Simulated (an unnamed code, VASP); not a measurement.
# ZrO2: VASP beside the unnamed code, part 2 of 2

One calculation is typed for both programs; each brings its own data sets. How far apart do they land? The cell is taken from a series of runs on this material, whose earlier steps may have relaxed, scaled, displaced or heated it; both programs get it as it stands.

VASP 6.6.1 and the unnamed code.

So far: Set-up; VASP: relaxation of cell and atoms, LDA; the unnamed code: relaxation of cell and atoms, LDA; Differences.

## (5) VASP: zone-centre phonons, LDA

Level of this step: LDA; plane waves and PAW (Zr_sv, O) (VASP).

Second derivatives magnify differences that forces hide, and they need a tight electronic threshold.

The input, INCAR:

```
SYSTEM = ZrO2
PREC = Accurate
ENCUT = 600
EDIFF = 1E-08
NELM = 120
ISMEAR = 0
SIGMA = 0.01
LREAL = .FALSE.
ALGO = Normal
GGA = CA
NBANDS = 30
LASPH = .TRUE.
LORBIT = 11
LWAVE = .FALSE.
LCHARG = .FALSE.
ISIF = 2
IBRION = 8
LEPSILON = .TRUE.
GGA_COMPAT = .FALSE.
EFERMI = MIDGAP
KPAR = 2
```

The input, POSCAR:

```
ZrO2
1.0
    3.5574333990      0.0000000000      0.0000000000
    0.0000000000      3.5574333990      0.0000000000
    0.0000000000      0.0000000000      5.1108732460
Zr O
2 4
Direct
    0.0000000000      0.0000000000      0.0000000000
    0.5000000000      0.5000000000      0.5000000000
    0.0000000000      0.5000000000      0.2070840163
    0.0000000000      0.5000000000      0.7070840163
    0.5000000000      0.0000000000      0.2929159837
    0.5000000000      0.0000000000      0.7929159837
```

The input, KPOINTS:

```
Automatic mesh
0
Gamma
6 6 4
0 0 0
```

The projector-augmented-wave data sets are Zr_sv and O (LDA family, release 64).

Started as:

```bash
$ mpirun -np 2 vasp_std
```

Numbers of over 12 decimals in the logs are rounded to 6 here.

What it wrote:

```text
[... set-up lines as in an earlier step ...]
 entering main loop
       N       E                     dE             d eps       ncg     rms          rms(c)
DAV:   1     0.477540224232E+03    0.47754E+03   -0.30074E+04  1800   0.184E+03
DAV:   2    -0.415619210108E+02   -0.51910E+03   -0.49976E+03  2304   0.464E+02
DAV:   3    -0.731786873827E+02   -0.31617E+02   -0.31445E+02  2666   0.110E+02
DAV:   4    -0.746961774309E+02   -0.15175E+01   -0.15158E+01  2640   0.195E+01
[...]
DAV:  14    -0.628290911946E+02   -0.24927E-07   -0.42657E-07  2198   0.390E-03    0.208E-03
DAV:  15    -0.628290912091E+02   -0.14506E-07   -0.32503E-08  1834   0.127E-03    0.236E-04
DAV:  16    -0.628290912096E+02   -0.43292E-09   -0.40444E-09  1236   0.448E-04
   1 F= -.62829091E+02 E0= -.62829091E+02  d E =0.000000E+00
 Linear response reoptimize wavefunctions to high precision
DAV:   1    -0.628290912094E+02    0.18190E-09   -0.24034E-09  1368   0.352E-04
DAV:   2    -0.628290912095E+02   -0.12642E-09   -0.76272E-10  1212   0.163E-04
[...]
RMM:  21    -0.365538980290E+00   -0.12156E-08   -0.14967E-07  6479   0.107E-04    0.561E-08
 first order change of Fermi-energy  -0.15132E-05
 force on displaced ion       3 direction 2 :   0.000 -17.487  -0.003
 Born effective charge ion    3 direction 2 :   0.000  -3.552   0.001
 Linear response progress:
  Degree of freedom:   5/  5
       N       E                     dE             d eps       ncg     rms          rms(c)
RMM:   1    -0.382309708092E+00   -0.38231E+00    0.16276E-01  6135   0.293E+00
RMM:   2    -0.368197792046E+00    0.14112E-01   -0.20048E-02  5286   0.606E-01    0.377E-01
RMM:   3    -0.369542492171E+00   -0.13447E-02   -0.39933E-03  5520   0.253E-01    0.231E-01
RMM:   4    -0.371197836683E+00   -0.16553E-02   -0.14590E-03  5686   0.159E-01    0.605E-02
[...]
RMM:  22    -0.371318805590E+00    0.60835E-08   -0.11601E-07  6755   0.838E-05    0.702E-06
RMM:  23    -0.371318793038E+00    0.12551E-07   -0.44518E-08  6133   0.841E-05    0.268E-06
RMM:  24    -0.371318783601E+00    0.94372E-08   -0.33105E-08  6530   0.832E-05    0.429E-06
 first order change of Fermi-energy   0.57592E+00
 force on displaced ion       3 direction 3 :   0.000   0.000 -13.837
 Born effective charge ion    3 direction 3 :   0.000   0.000  -2.543
 Born effective charges drift removed
 Linear response finished
```

From OUTCAR (step 5):

```text
  Total        0.2797651      0.2797651      0.2172161      0.0000000      0.0000000      0.0000000
  in kB        6.9300352      6.9300352      5.3806387      0.0000000      0.0000000      0.0000000
[...]
2     0.00000    -2.19126     0.00000
    3     0.00000     0.00000    -2.53909

 MACROSCOPIC STATIC DIELECTRIC TENSOR IONIC CONTRIBUTION
 ------------------------------------------------------
          42.347826    -0.000000    -0.000000
          -0.000000    42.347826     0.000000
          -0.000000     0.000000    14.414064
 ------------------------------------------------------

[... 1 part as in an earlier step ...]
```

## (6) the unnamed code: zone-centre phonons, LDA

The same cell, functional (in two slightly different forms) and mesh now go to the unnamed code, which takes its cutoff from its data sets.

The cell is taken from a series of runs on this material, whose earlier steps may have relaxed, scaled, displaced or heated it; both programs get it as it stands.

The input, input.yaml:

```yaml
crystal:
  lattice:
    - [3.557433399, 0.0, 0.0]
    - [0.0, 3.557433399, 0.0]
    - [0.0, 0.0, 5.110873246]
  atoms:
    - { symbol: Zr, position: [0.0, 0.0, 0.0] }
    - { symbol: Zr, position: [0.5, 0.5, 0.5] }
    - { symbol: O, position: [0.0, 0.5, 0.2070840163] }
    - { symbol: O, position: [0.0, 0.5, 0.7070840163] }
    - { symbol: O, position: [0.5, 0.0, 0.2929159837] }
    - { symbol: O, position: [0.5, 0.0, 0.7929159837] }
kpoints:
  mp_grid: { grid: [6, 6, 4] }
hamiltonian:
  xc: lda
scf:
  occupations: { method: fixed }
output:
  eigenvalues: true
phonons:
  method: dfpt
  dielectric: true
  rigid_motions: translations
```

Started as:

```bash
$ dft run input.yaml --threads 4 --pin off --max-ram 9216MiB --backend cpu --events-out ev --progress --plain --runs-dir out
```

What it wrote:

```text
[...]
Crystal: 6 atoms, lattice volume = 64.680 Å³
Basis set: ecut = 420 eV, 1253 PW (Γ), exchange–correlation on 48×48×72 points (8 copies of the dense FFT grid, shifted against one another)
Bands: 30, of which v1, the nominal top of the filled ones, is band 24 counted from 1 (23 counted from 0)
Symmetry: 16 space group operations
k-points: 76 of 144 (irreducible under 1 space group operation, time reversal used)
[...]
ω (cm⁻¹)  modes    IR ((D/Å)²/amu)
[...]
optical modes at Γ + LO–TO along q̂ = [0.0000, 1.0000, 0.0000]:
      ω (cm⁻¹)  modes    IR ((D/Å)²/amu)
[...]
optical modes at Γ + LO–TO along q̂ = [0.0000, 0.0000, 1.0000]:
      ω (cm⁻¹)  modes    IR ((D/Å)²/amu)
[...]
598.26      1             0.0000
        647.57      2             0.0000
        653.38      1            50.2609
        660.89      1             0.0000
[key lines of the parts left out:]
SCF converged after 8 iterations
Free energy (F): -10387.188938 eV
Fermi energy:    11.527477 eV
```

It took 27 s on 4 threads of Intel Xeon Platinum 8488C (Sapphire Rapids), shared host; peak memory 0.98 GiB.

## (7) Side by side

What differs besides the data sets and the points named for the pairs above, as far as they apply: VASP's response is taken on the typed mesh, the unnamed code refines its own for the field response alone. Total energies have different zeros and are not compared.

Both answers:

```csv
quantity,unnamed code,VASP,difference
ε∞ xx,5.77,5.78,-0.16 %
ε∞ yy,5.77,5.78,-0.16 %
ε∞ zz,5.25,5.26,-0.21 %
Born charge of Zr1 (mean of the diagonal) (e),5.52,5.52,0.00
Born charge of O3 (mean of the diagonal) (e),-2.76,-2.76,0.00
optical mode 1 to 2 (cm⁻¹),142.8,146.4,-2.50 %
optical mode 3 to 4 (cm⁻¹),144.7,148.3,-2.44 %
optical mode 5 (cm⁻¹),266.3,271.6,-1.95 %
optical mode 6 (cm⁻¹),322.1,324.4,-0.71 %
optical mode 7 (cm⁻¹),333.7,339.0,-1.59 %
optical mode 8 to 9 (cm⁻¹),440.9,448.9,-1.76 %
optical mode 10 to 11 (cm⁻¹),461.7,463.8,-0.45 %
optical mode 12 (cm⁻¹),598.3,600.7,-0.40 %
optical mode 13 to 14 (cm⁻¹),647.6,653.0,-0.84 %
optical mode 15 (cm⁻¹),660.9,663.1,-0.34 %
```

Modes are paired by rising frequency, not by their patterns, so a pair may set unlike modes beside each other; they are those without the splitting of longitudinal modes.

## (8) Summary of results

| Property | Result |
| --- | --- |
| difference in volume (relaxation of cell and atoms, LDA) | -0.12 % |
| r.m.s. difference of the optical zone-centre modes, each program's sorted by frequency (zone-centre phonons, LDA) | 4.6 cm⁻¹ |
| difference in optical mode 1 to 2 (zone-centre phonons, LDA) | -2.5 % |

**Reading.** The difference in volume is -0.12 % (relaxation of cell and atoms, LDA), within the 1.2 % picked in this series as the mark of a large difference, as far as the stopping tolerances let one tell. Among the rows given in per cent, the largest difference of the zone-centre phonons, LDA pair is in optical mode 1 to 2, -2.5 %. How closely two codes agree says nothing of how well the functional describes the real material.

[Lines on the potential files, build, host, timing and source positions are cut from VASP's logs without a mark.]

[Logs are printed without paths, hosts, clocks, repeated set-up lines and the standing remarks that a program may print on its own settings, such as how far it seeks lower states.]

[Hosts, paths, dates, database ids (printed as entryN), source tags and the programs' standing remarks are cut or masked in the printed files.]

[VASP runs that did not converge can be left out without a line of their own.]
